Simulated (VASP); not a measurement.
# YB6 (Pm-3m) in VASP: single point with r2SCAN

Aim: the single point of YB6 with r2SCAN.

Program: VASP 6.6.1. These are calculated values, not measurements. Logs are shortened: lines on timing, memory, paths and dates and some standing lists are left out, and cuts for length are marked.

## 1. The cell of the first run

It takes space group Pm-3m (No. 221, cubic). Conventional cell: a = 4.172 Å, b = 4.172 Å, c = 4.172 Å, α = 90.00°, β = 90.00°, γ = 90.00°. Within 4.0 Å of Y (site symmetry m-3m) lie 24 B at 3.07 Å. B (site symmetry 4mm) has 5 B at 1.73 Å within 2.3 Å.

## 2. Single point, r2SCAN

POSCAR reads:

```
YB6
1.0
    4.1723260000      0.0000000000      0.0000000000
    0.0000000000      4.1723260000      0.0000000000
    0.0000000000      0.0000000000      4.1723260000
Y B
1 6
Direct
    0.0000000000      0.0000000000      0.0000000000
    0.2070000000      0.5000000000      0.5000000000
    0.5000000000      0.2070000000      0.5000000000
    0.7930000000      0.5000000000      0.5000000000
    0.5000000000      0.7930000000      0.5000000000
    0.5000000000      0.5000000000      0.2070000000
    0.5000000000      0.5000000000      0.7930000000
```

INCAR.step1 reads:

```
SYSTEM = YB6
PREC = Accurate
ENCUT = 520
ISMEAR = 1
SIGMA = 0.1346
LREAL = .FALSE.
LASPH = .TRUE.
NELM = 60
NBANDS = 24
GGA = PE
ALGO = Normal
EDIFF = 1E-4
LWAVE = .TRUE.
LCHARG = .FALSE.
```

INCAR.step2 reads:

```
SYSTEM = YB6
PREC = Accurate
ENCUT = 520
EDIFF = 1E-6
ISMEAR = 1
SIGMA = 0.1346
LREAL = .FALSE.
LASPH = .TRUE.
NELM = 60
ALGO = Normal
ISIF = 2
LWAVE = .FALSE.
LCHARG = .FALSE.
METAGGA = R2SCAN
LMIXTAU = .TRUE.
NBANDS = 24
ISTART = 1
```

KPOINTS reads:

```
Automatic mesh
0
G
  6 6 6
  0 0 0
```

Potentials or basis: VASP PAW PBE potentials, release 64 (Y_sv, B).

On the command line:

```sh
$ cat potpaw_PBE.64/Y_sv/POTCAR potpaw_PBE.64/B/POTCAR > POTCAR
$ cp INCAR.step1 INCAR
$ mpirun -np 1 vasp_std > vasp.out
$ cp INCAR.step2 INCAR
$ mpirun -np 1 vasp_std > vasp.out
```

OUTCAR:

```text
SYSTEM = YB6
   PREC = Accurate
   ENCUT = 520
   EDIFF = 1E-6
   ISMEAR = 1
   LREAL = .FALSE.
   LASPH = .TRUE.
   NELM = 60
   ISIF = 2
   METAGGA = R2SCAN
   ISTART = 1

 ion  position               nearest neighbor table
   1  0.000  0.000  0.000-   2 3.07   3 3.07   4 3.07   5 3.07   6 3.07   7 3.07   2 3.07   3 3.07
                             4 3.07   5 3.07   2 3.07   4 3.07   6 3.07   7 3.07   2 3.07   4 3.07
   2  0.207  0.500  0.500-   4 1.73   3 1.73   5 1.73   6 1.73   7 1.73   1 3.07   1 3.07   1 3.07
                             1 3.07
   3  0.500  0.207  0.500-   5 1.73   4 1.73   2 1.73   6 1.73   7 1.73   1 3.07   1 3.07   1 3.07
                             1 3.07
   4  0.793  0.500  0.500-   2 1.73   3 1.73   5 1.73   6 1.73   7 1.73   1 3.07   1 3.07   1 3.07
                             1 3.07
   5  0.500  0.793  0.500-   3 1.73   2 1.73   4 1.73   6 1.73   7 1.73   1 3.07   1 3.07   1 3.07
                             1 3.07
   6  0.500  0.500  0.207-   7 1.73   3 1.73   4 1.73   5 1.73   2 1.73   1 3.07   1 3.07   1 3.07
                             1 3.07
   7  0.500  0.500  0.793-   6 1.73   3 1.73   4 1.73   5 1.73   2 1.73   1 3.07   1 3.07   1 3.07
                             1 3.07

  LATTYP: Found a simple cubic cell.
 ALAT       =     4.1723260000

  Lattice vectors:

 A1 = (   4.1723260000,   0.0000000000,   0.0000000000)
 A2 = (   0.0000000000,   4.1723260000,   0.0000000000)
 A3 = (   0.0000000000,   0.0000000000,   4.1723260000)

Analysis of symmetry for initial positions (statically):
=====================================================================
 Subroutine PRICEL returns:
 Original cell was already a primitive cell.

 Routine SETGRP: Setting up the symmetry group for a
 simple cubic supercell.

 Subroutine GETGRP returns: Found 48 space group operations
 (whereof 48 operations were pure point group operations)
 out of a pool of 48 trial point group operations.

The static configuration has the point symmetry O_h .

Analysis of symmetry for dynamics (positions and initial velocities):
=====================================================================
 Subroutine PRICEL returns:
 Original cell was already a primitive cell.

 Routine SETGRP: Setting up the symmetry group for a
 simple cubic supercell.

 Subroutine GETGRP returns: Found 48 space group operations
 (whereof 48 operations were pure point group operations)
 out of a pool of 48 trial point group operations.

The dynamic configuration has the point symmetry O_h .

 Subroutine INISYM returns: Found 48 space group operations
 (whereof 48 operations are pure point group operations),
 and found     1 'primitive' translations

----------------------------------------------------------------------------------------

                                     Primitive cell

  volume of cell :      72.6331

  direct lattice vectors                    reciprocal lattice vectors
     4.172326000  0.000000000  0.000000000     0.239674465  0.000000000  0.000000000
     0.000000000  4.172326000  0.000000000     0.000000000  0.239674465  0.000000000
     0.000000000  0.000000000  4.172326000     0.000000000  0.000000000  0.239674465

  length of vectors
     4.172326000  4.172326000  4.172326000     0.239674465  0.239674465  0.239674465

  position of ions in fractional coordinates (direct lattice)
     0.000000000  0.000000000  0.000000000
     0.207000000  0.500000000  0.500000000
     0.500000000  0.207000000  0.500000000
     0.793000000  0.500000000  0.500000000
     0.500000000  0.793000000  0.500000000
     0.500000000  0.500000000  0.207000000
     0.500000000  0.500000000  0.793000000

  ion indices of the primitive-cell ions
   primitive index   ion index
                 1           1
                 2           2
                 3           3
                 4           4
                 5           5
                 6           6
                 7           7

----------------------------------------------------------------------------------------

 KPOINTS: Automatic mesh

Automatic generation of k-mesh.
 Grid dimensions read from file:
 generate k-points for:    6    6    6

 Generating k-lattice:

  Cartesian coordinates                     Fractional coordinates (reciprocal lattice)
     0.039945744  0.000000000  0.000000000     0.166666667  0.000000000  0.000000000
     0.000000000  0.039945744  0.000000000     0.000000000  0.166666667  0.000000000
     0.000000000  0.000000000  0.039945744     0.000000000  0.000000000  0.166666667

  Length of vectors
     0.039945744  0.039945744  0.039945744

  Shift w.r.t. Gamma in fractional coordinates (k-lattice)
     0.000000000  0.000000000  0.000000000

 Subroutine IBZKPT returns following result:
 ===========================================

 Found     20 irreducible k-points:

 Following reciprocal coordinates:
            Coordinates               Weight
  0.000000  0.000000  0.000000      1.000000
  0.166667  0.000000  0.000000      6.000000
  0.333333  0.000000  0.000000      6.000000
  0.500000  0.000000  0.000000      3.000000
  0.166667  0.166667  0.000000     12.000000
  0.333333  0.166667  0.000000     24.000000
[... 12 lines left out ...]
  0.500000  0.500000  0.333333      6.000000
  0.500000  0.500000  0.500000      1.000000
   k-points           NKPTS =     20   k-points in BZ     NKDIM =     20   number of bands    NBANDS=     24
   number of dos      NEDOS =    301   number of ions     NIONS =      7
   total plane-waves  NPLWV =  32768
   dimension x,y,z NGX =    32 NGY =   32 NGZ =   32
   dimension x,y,z NGXF=    64 NGYF=   64 NGZF=   64
   ions per type =               1   6
   NGX,Y,Z   is equivalent  to a cutoff of  12.75, 12.75, 12.75 a.u.
   NGXF,Y,Z  is equivalent  to a cutoff of  25.50, 25.50, 25.50 a.u.
 SYSTEM =  YB6
   PREC   = accura    normal or accurate (medium, high low for compatibility)
   ISTART =      1    job   : 0-new  1-cont  2-samecut
   ICHARG =      0    charge: 1-file 2-atom 10-const
   ISPIN  =      1    spin polarized calculation?
   LNONCOLLINEAR =      F non collinear calculations
   LSORBIT =      F    spin-orbit coupling
   LASPH  =      T    aspherical Exc in radial PAW
   ENCUT  =  520.0 eV  38.22 Ry    6.18 a.u.   7.76  7.76  7.76*2*pi/ulx,y,z
   NELM   =     60;   NELMIN=  2; NELMDL=  0     # of ELM steps
   EDIFF  = 0.1E-05   stopping-criterion for ELM
   LREAL  =      F    real-space projection
   EDIFFG = 0.1E-04   stopping-criterion for IOM
   NSW    =      0    number of steps for IOM
   IBRION =     -1    ionic relax: 0-MD 1-quasi-New 2-CG
   NFREE  =      0    steps in history (QN), initial steepest desc. (CG)
   ISIF   =      2    stress and relaxation
   ISYM   =      2    0-nonsym 1-usesym 2-fastsym
   POTIM  = 0.5000    time-step for ionic-motion
   TEBEG  =    0.0;   TEEND  =   0.0 temperature during run
   PSTRESS=    0.0 pullay stress
   NELECT =      29.0000    total number of electrons
   NUPDOWN=      -1.0000    fix difference up-down
   EMIN   =  10.00;   EMAX   =-10.00  energy-range for DOS
   EFERMI =   0.00;   METHOD = LEGACY
   ISMEAR =     1;   SIGMA  =   0.13  broadening in eV -4-tet -1-fermi 0-gaus
   EFERMI_NEDOS =   21; number of points for ismear=-14 and -15
   IALGO  =     38    algorithm
   IMIX   =      4    mixing-type and parameters
     AMIX     =   0.40;   BMIX     =  1.00
     AMIX_MAG =   1.60;   BMIX_MAG =  1.00
  volume/ion in A,a.u.               =      10.38        70.02
  Fermi-wavevector in a.u.,A,eV,Ry     =   1.205487  2.278040 19.771977  1.453199
  Thomas-Fermi vector in A             =   2.341182
   LORBIT       =      0    0 simple, 1 ext, 2 COOP (PROOUT), +10 PAW based schemes
   METAGGA = R2SCAN    functional components
   LHFCALC =     F    Hartree Fock is set to
   AEXX    =    0.0000 exact exchange contribution
   IVDW    =     0    specifies the selected vdW correction
   LEPSILON=     F    determine dielectric tensor
   LRPA    =     F    only Hartree local field effects (RPA)
 non-spin polarized calculation
 Methfessel and Paxton  Order N= 1 SIGMA  =   0.13
  energy-cutoff  :      520.00
  volume of cell :       72.63
 maximum number of plane-waves:      1980
 NGX is ok and might be reduce to    32
   NGX = 15   NGY = 15   NGZ = 15

 number of electron      28.9999999 magnetization

 Free energy of the ion-electron system (eV)
  ---------------------------------------------------
  ext. energy  EPLUGINS =         0.00000000
  ---------------------------------------------------
  free energy    TOTEN  =       -67.29801305 eV

  energy without entropy =      -67.29678425  energy(sigma->0) =      -67.29760345

 E-fermi :   6.3869     XC(G=0): -11.5484

 val. band max:        6.3372617455   @ k =   0.1667   0.1667   0.0000
 cond. band min:       6.4798305294   @ k =   0.3333   0.3333   0.0000
 fundamental gap:      0.1425687839
 Fermi energy:         6.3868893379

 k-point     1 :       0.0000    0.0000    0.0000
  band No.  band energies     occupation
      1     -39.8518      2.00000
      2     -19.0962      2.00000
      3     -19.0962      2.00000
      4     -19.0962      2.00000
      5     -10.8911      2.00000
      6      -2.6406      2.00000
[... 16 lines left out ...]
     23      10.8907      0.00000
     24      12.3831      0.00000

 k-point     2 :       0.1667    0.0000    0.0000
  band No.  band energies     occupation
      1     -39.8511      2.00000
      2     -19.1171      2.00000
      3     -19.0938      2.00000
      4     -19.0938      2.00000
      5     -10.8002      2.00000
      6      -3.8540      2.00000
[... 16 lines left out ...]
     23      10.0374      0.00000
     24      13.2839      0.00000

 k-point     3 :       0.3333    0.0000    0.0000
  band No.  band energies     occupation
      1     -39.8496      2.00000
      2     -19.1586      2.00000
      3     -19.0890      2.00000
      4     -19.0890      2.00000
      5     -10.6006      2.00000
      6      -4.9614      2.00000
[... 16 lines left out ...]
     23      11.0069      0.00000
     24      12.9648      0.00000

 k-point     4 :       0.5000    0.0000    0.0000
  band No.  band energies     occupation
      1     -39.8489      2.00000
      2     -19.1792      2.00000
      3     -19.0866      2.00000
      4     -19.0866      2.00000
      5     -10.4895      2.00000
      6      -5.3863      2.00000
[... 16 lines left out ...]
     23      11.8281      0.00000
     24      11.8281      0.00000

 k-point     5 :       0.1667    0.1667    0.0000
  band No.  band energies     occupation
      1     -39.8504      2.00000
      2     -19.1159      2.00000
      3     -19.1126      2.00000
      4     -19.0914      2.00000
      5     -10.7194      2.00000
      6      -3.9482      2.00000
[... 16 lines left out ...]
     23      10.6372      0.00000
     24      12.1854      0.00000

 k-point     6 :       0.3333    0.1667    0.0000
  band No.  band energies     occupation
      1     -39.8489      2.00000
      2     -19.1549      2.00000
      3     -19.1085      2.00000
      4     -19.0868      2.00000
      5     -10.5434      2.00000
      6      -4.8263      2.00000
[... 16 lines left out ...]
     23      11.4367      0.00000
     24      13.0820      0.00000
[... 271 lines left out ...]
 k-point    17 :       0.3333    0.3333    0.3333
  band No.  band energies     occupation
      1     -39.8453      2.00000
      2     -19.1397      2.00000
      3     -19.1361      2.00000
      4     -19.1361      2.00000
      5     -10.2392      2.00000
      6      -4.2828      2.00000
[... 16 lines left out ...]
     23      11.9792      0.00000
     24      12.2948      0.00000

 k-point    18 :       0.5000    0.3333    0.3333
  band No.  band energies     occupation
      1     -39.8445      2.00000
      2     -19.1554      2.00000
      3     -19.1350      2.00000
      4     -19.1329      2.00000
      5     -10.1720      2.00000
      6      -4.6033      2.00000
[... 16 lines left out ...]
     23      11.7873      0.00000
     24      11.8718      0.00000

 k-point    19 :       0.5000    0.5000    0.3333
  band No.  band energies     occupation
      1     -39.8438      2.00000
      2     -19.1518      2.00000
      3     -19.1518      2.00000
      4     -19.1309      2.00000
      5     -10.1043      2.00000
      6      -4.5128      2.00000
[... 16 lines left out ...]
     23      11.4457      0.00000
     24      13.5542      0.00000

 k-point    20 :       0.5000    0.5000    0.5000
  band No.  band energies     occupation
      1     -39.8431      2.00000
      2     -19.1484      2.00000
      3     -19.1484      2.00000
      4     -19.1484      2.00000
      5     -10.0293      2.00000
      6      -4.4765      2.00000
[... 16 lines left out ...]
     23      13.2697      0.00000
     24      13.2697      0.00000

------------------------ aborting loop because EDIFF is reached ----------------------------------------

  FORCE on cell =-STRESS in cart. coord.  units (eV):
  Direction    XX          YY          ZZ          XY          YZ          ZX
  --------------------------------------------------------------------------------------
  -------------------------------------------------------------------------------------
  Total       -3.2675607     -3.2675607     -3.2675607     -0.0000000      0.0000000     -0.0000000
  in kB      -72.0774724    -72.0774724    -72.0774724     -0.0000000      0.0000000     -0.0000000
  external PRESSURE =     -72.0774724 kB  Pullay stress =       0.0000000 kB

 VOLUME and BASIS-vectors are now :
 -----------------------------------------------------------------------------
  energy-cutoff  :      520.00
  volume of cell :       72.63
      direct lattice vectors                 reciprocal lattice vectors
     4.172326000  0.000000000  0.000000000     0.239674465  0.000000000  0.000000000
     0.000000000  4.172326000  0.000000000     0.000000000  0.239674465  0.000000000
     0.000000000  0.000000000  4.172326000     0.000000000  0.000000000  0.239674465

 POSITION                                       TOTAL-FORCE (eV/Angst)
 -----------------------------------------------------------------------------------
      0.00000      0.00000      0.00000        -0.000000     -0.000000     -0.000000
      0.86367      2.08616      2.08616        -1.846567     -0.000000     -0.000000
      2.08616      0.86367      2.08616        -0.000000     -1.846567     -0.000000
      3.30865      2.08616      2.08616         1.846567      0.000000     -0.000000
      2.08616      3.30865      2.08616         0.000000      1.846567     -0.000000
      2.08616      2.08616      0.86367        -0.000000     -0.000000     -1.846567
      2.08616      2.08616      3.30865         0.000000      0.000000      1.846567
 -----------------------------------------------------------------------------------
    total drift:                                0.000000     -0.000000     -0.000000

  FREE ENERGIE OF THE ION-ELECTRON SYSTEM (eV)
  ---------------------------------------------------
  free  energy   TOTEN  =       -67.2980130519 eV

  energy  without entropy=      -67.2967842549  energy(sigma->0) =      -67.29760345
```

Run time: 1.9 min. Hardware: 1 thread of AMD EPYC 7R43 (Zen 3), shared host; peak memory 0.17 GiB.

What came out:

| Item | Value |
| --- | --- |
| Free energy | -67.2980 eV |
| Pressure | -7.2 GPa |
| Largest force | 1.847 eV/Å |
| Band gap on the k mesh | zero (an odd number of electrons rules out a gap without spin polarisation) |

Forces on the atoms (eV/Å):
```
Y    0.000  0.000  0.000
B   -1.847  0.000  0.000
B    0.000 -1.847  0.000
B    1.847  0.000  0.000
B    0.000  1.847  0.000
B    0.000  0.000 -1.847
B    0.000  0.000  1.847
```

Caveat: the cell stands under tension; the PAW data sets were made with another functional, which shifts forces and pressure a little.
